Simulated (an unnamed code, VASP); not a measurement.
# Cross-check of TePt between VASP and the unnamed code

Aim: how closely do two programs agree when they are given the same cell, functional and k mesh? The cell comes out of the VASP series on this material, whose earlier steps may have relaxed, scaled or displaced it; both programs get it as it stands.

Calculated with the unnamed code; plane waves, with VASP 6.6.1 beside it; relaxation of cell and atoms at PBEsol.

## Step 1: Set-up

The structure is trigonal, space group R-3m (No. 166). The conventional cell has a = 3.957 Å, b = 3.957 Å, c = 19.914 Å, α = 90.00°, β = 90.00°, γ = 120.00°. Pt has 3 Te at 2.60 Å and 3 Pt at 2.71 Å nearest. Nearest to Te lie 3 Pt at 2.60 Å. Farther neighbours and most contacts between anions are not listed.

## Step 2: VASP: relaxation of cell and atoms, PBEsol

The relaxed volume is the usual yardstick between codes: its relative difference is about their pressure difference at one cell divided by the bulk modulus.

Lines of VASP's logs that name or quote its potential files are left out.

INCAR

```
SYSTEM = TePt
PREC = Accurate
ENCUT = 450
EDIFF = 1E-06
NELM = 100
ISMEAR = 1
SIGMA = 0.15
LREAL = .FALSE.
ALGO = Normal
GGA = PS
NBANDS = 22
LASPH = .TRUE.
LORBIT = 11
LWAVE = .FALSE.
LCHARG = .FALSE.
KPAR = 16
IBRION = 2
NSW = 50
ISIF = 3
EDIFFG = -0.006
```

POSCAR

```
TePt
1.0
    1.9783900835      1.1422240473      6.6378552320
   -1.9783900835      1.1422240473      6.6378552320
    0.0000000000     -2.2844480945      6.6378552320
Pt Te
2 2
Direct
    0.6301360531      0.6301360531      0.6301360531
    0.3698639469      0.3698639469      0.3698639469
    0.9015451519      0.9015451519      0.9015451519
    0.0984548481      0.0984548481      0.0984548481
```

KPOINTS

```
Automatic mesh
0
Gamma
10 10 10
0 0 0
```

The projector-augmented-wave data sets are Pt and Te (PBE family, release 64).

Command:

```sh
> mpirun -np 16 vasp_std
```

Numbers of over 12 decimals in the logs are rounded to 6 here.

Output:

```text
[banner, memory and clock lines left out]
running   16 mpi-ranks, on    1 nodes
 distrk:  each k-point on    1 cores,   16 groups
 distr:  one band on    1 cores,    1 groups

 POSCAR found type information on POSCAR PtTe
 POSCAR found :  2 types and       4 ions
|                                                                             |
|           W    W    AA    RRRRR   N    N  II  N    N   GGGG   !!!           |
|           W    W   A  A   R    R  NN   N  II  NN   N  G    G  !!!           |
|           W    W  A    A  R    R  N N  N  II  N N  N  G       !!!           |
|           W WW W  AAAAAA  RRRRR   N  N N  II  N  N N  G  GGG   !            |
|           WW  WW  A    A  R   R   N   NN  II  N   NN  G    G                |
|           W    W  A    A  R    R  N    N  II  N    N   GGGG   !!!           |
|                                                                             |
|     For optimal performance we recommend to set                             |
|       NCORE = 2 up to number-of-cores-per-socket                            |
|     NCORE specifies how many cores store one orbital (NPAR=cpu/NCORE).      |
|     This setting can greatly improve the performance of VASP for DFT.       |
|     The default, NCORE=1 might be grossly inefficient on modern             |
|     multi-core architectures or massively parallel machines. Do your        |
|     Unfortunately you need to use the default for GW and RPA                |
|     calculations (for HF NCORE is supported but not extensively tested      |
|     yet).                                                                   |
|                                                                             |

|                                                                             |
|               ----> ADVICE to this user running VASP <----                  |
|                                                                             |
|     You enforced a specific xc type in the INCAR file but a different       |
|     [... a line on the potential file left out ...]
|     I HOPE YOU KNOW WHAT YOU ARE DOING!                                     |
|                                                                             |

 LDA part: xc-table for (Slater+PW92), standard interpolation
 POSCAR, INCAR and KPOINTS ok, starting setup
 FFT: planning ... GRIDC
 FFT: planning ... GRID_SOFT
 FFT: planning ... GRID
 WAVECAR not read
 entering main loop
       N       E                     dE             d eps       ncg     rms          rms(c)
DAV:   1     0.152082017027E+03    0.15208E+03   -0.13054E+04  5104   0.115E+03
DAV:   2    -0.161204788583E+02   -0.16820E+03   -0.15669E+03  6094   0.226E+02
DAV:   3    -0.230178205313E+02   -0.68973E+01   -0.67722E+01  6146   0.455E+01
DAV:   4    -0.231176578425E+02   -0.99837E-01   -0.99790E-01  6218   0.612E+00
DAV:   5    -0.231193507454E+02   -0.16929E-02   -0.16927E-02  6202   0.751E-01    0.166E+01
DAV:   6    -0.225225829011E+02    0.59677E+00   -0.19616E+00  5542   0.115E+01    0.945E+00
DAV:   7    -0.224030033428E+02    0.11958E+00   -0.40777E-01  5236   0.558E+00    0.315E+00
DAV:   8    -0.223593916406E+02    0.43612E-01   -0.13090E-01  5530   0.306E+00    0.115E+00
DAV:   9    -0.223588054146E+02    0.58623E-03   -0.13204E-02  5964   0.713E-01    0.459E-01
DAV:  10    -0.223582234183E+02    0.58200E-03   -0.33395E-03  5788   0.399E-01    0.102E-01
DAV:  11    -0.223581884215E+02    0.34997E-04   -0.17610E-04  5928   0.824E-02    0.466E-02
DAV:  12    -0.223581880005E+02    0.42102E-06   -0.18235E-05  6088   0.303E-02    0.368E-02
DAV:  13    -0.223581869824E+02    0.10181E-05   -0.24288E-06  4268   0.122E-02    0.124E-02
DAV:  14    -0.223581865681E+02    0.41430E-06   -0.11986E-06  3140   0.704E-03
   1 F= -.22358187E+02 E0= -.22358102E+02  d E =-.223582E+02
 curvature:   0.00 expect dE= 0.000E+00 dE for cont linesearch  0.000E+00
 trial: gam= 0.00000 g(F)=  0.268E-05 g(S)=  0.115E-05 ort = 0.000E+00 (trialstep = 0.100E+01)
 search vector abs. value=  0.383E-05
 reached required accuracy - stopping structural energy minimisation
```

OUTCAR, selected parts (step 2):

```text
ion  position               nearest neighbor table
   1  0.630  0.630  0.630-   3 2.60   3 2.60   3 2.60   2 2.71   2 2.71   2 2.71   4 3.53   4 3.53
                             4 3.53
   2  0.370  0.370  0.370-   4 2.60   4 2.60   4 2.60   1 2.71   1 2.71   1 2.71   3 3.53   3 3.53
                             3 3.53
   3  0.902  0.902  0.902-   1 2.60   1 2.60   1 2.60   2 3.53   2 3.53   2 3.53   4 3.55   4 3.55
                             4 3.55
   4  0.098  0.098  0.098-   2 2.60   2 2.60   2 2.60   1 3.53   1 3.53   1 3.53   3 3.55   3 3.55
                             3 3.55

  LATTYP: Found a trigonal (rhomboedric) cell.
 ALAT       =     7.0199590581
 COS(alpha) =     0.8411509250

 Subroutine GETGRP returns: Found 12 space group operations
 (whereof 12 operations were pure point group operations)

The static configuration has the point symmetry D_3d.

 Found    116 irreducible k-points:

   k-points           NKPTS =    116   k-points in BZ     NKDIM =    116   number of bands    NBANDS=     22

   dimension x,y,z NGX =    50 NGY =   50 NGZ =   50
   dimension x,y,z NGXF=   100 NGYF=  100 NGZF=  100

   ENCUT  =  450.0 eV  33.07 Ry    5.75 a.u.  12.14 12.14 12.14*2*pi/ulx,y,z

   NELECT =      32.0000    total number of electrons

 k-points in reciprocal lattice and weights: Automatic mesh
   0.00000000  0.00000000  0.00000000       0.001
   0.10000000  0.00000000  0.00000000       0.006
   0.20000000  0.00000000  0.00000000       0.006
   0.30000000  0.00000000  0.00000000       0.006
   0.40000000 -0.00000000  0.00000000       0.006
   0.50000000  0.00000000  0.00000000       0.003
   0.10000000  0.10000000  0.00000000       0.006
   0.20000000  0.10000000  0.00000000       0.012
   0.30000000  0.10000000  0.00000000       0.012
[...]
-0.40000000  0.50000000  0.40000000       0.006
   0.50000000  0.50000000  0.50000000       0.001

 average (electrostatic) potential at core
       1 -65.4536       2 -65.4536       3 -86.4023       4 -86.4023

 E-fermi :   8.3819

 k-point     1 :       0.0000    0.0000    0.0000
  band No.  band energies     occupation
    ...
      9       5.3331      2.00000
     10       5.3331      2.00000
     11       6.4469      2.00000
     12       6.4469      2.00000
     13       6.6592      2.00000
     14       9.0305     -0.00000
     15       9.0305     -0.00000
     16       9.2621     -0.00000
     17       9.6039     -0.00000
     18      11.2522     -0.00000
    ...

 k-point     2 :       0.1000    0.0000    0.0000
  band No.  band energies     occupation
    ...
     10       5.1747      2.00000
     11       6.4293      2.00000
     12       6.4624      2.00000
     13       6.7177      2.00000
     14       8.0393      2.00575
     15       8.9758     -0.00000
     16       9.5589     -0.00000
     17      10.2573     -0.00000
     18      10.5119     -0.00000
     19      10.9707     -0.00000
    ...

 k-point     3 :       0.2000    0.0000    0.0000
  band No.  band energies     occupation
    ...
     10       4.8383      2.00000
     11       6.3028      2.00000
     12       6.3816      2.00000
     13       6.6571      2.00000
     14       7.0631      2.00000
     15       8.5795     -0.06858
     16       8.8360     -0.00016
     17       9.7766     -0.00000
     18      10.3528     -0.00000
     19      11.3493     -0.00000
    ...

  Total        0.0063297      0.0063297     -0.0039129      0.0000000     -0.0000000      0.0000000
  in kB        0.1126804      0.1126804     -0.0696578      0.0000000     -0.0000000      0.0000000
  external PRESSURE =       0.0519010 kB  Pullay stress =       0.0000000 kB

  energy-cutoff  :      450.00
  volume of cell :       90.00
      direct lattice vectors                 reciprocal lattice vectors
     1.978390083  1.142224047  6.637855232     0.252730745  0.145914164  0.050217024
    -1.978390083  1.142224047  6.637855232    -0.252730745  0.145914164  0.050217024
     0.000000000 -2.284448095  6.637855232     0.000000000 -0.291828327  0.050217024

 POSITION                                       TOTAL-FORCE (eV/Angst)
 -----------------------------------------------------------------------------------
      0.00000      0.00000     12.54826         0.000000      0.000000      0.004554
      0.00000      0.00000      7.36531         0.000000     -0.000000     -0.004554
      0.00000      0.00000     17.95298         0.000000     -0.000000     -0.002649
      0.00000      0.00000      1.96059         0.000000      0.000000      0.002649
 -----------------------------------------------------------------------------------
    total drift:                               -0.000000      0.000000     -0.000000

  FREE ENERGIE OF THE ION-ELECTRON SYSTEM (eV)
  ---------------------------------------------------
  free  energy   TOTEN  =       -22.3581865681 eV

  energy  without entropy=      -22.3579336407  energy(sigma->0) =      -22.35810226

 reached required accuracy - stopping structural energy minimisation

 total charge
# of ion       s       p       d       tot
------------------------------------------
    1        0.685   0.595   8.138   9.417
    2        0.685   0.595   8.138   9.417
    3        1.393   1.844   0.090   3.327
    4        1.393   1.844   0.090   3.327
--------------------------------------------------
tot          4.155   4.877  16.457  25.488

[... 3 further parts left out ...]
```

CONTCAR:

```
TePt
   1.00000000000000
     1.9783900834999999    1.1422240473000000    6.6378552319999997
    -1.9783900834999999    1.1422240473000000    6.6378552319999997
     0.0000000000000000   -2.2844480945000001    6.6378552319999997
  Pt              Te
     2     2
Direct
     0.6301360531000029    0.6301360531000029    0.6301360531000029
     0.3698639468999971    0.3698639468999971    0.3698639468999971
     0.9015451519000024    0.9015451519000024    0.9015451519000024
     0.0984548480999976    0.0984548480999976    0.0984548480999976
```

(Continued in part 2 of 2.)

[Lines on the potential files, build, host, timing and source positions are cut from VASP's logs without a mark.]

[Logs are printed without paths, hosts, clocks, repeated set-up lines and the standing remarks that a program may print on its own settings, such as how far it seeks lower states.]

[Hosts, paths, dates, database ids (printed as entryN), source tags and the programs' standing remarks are cut or masked in the printed files.]
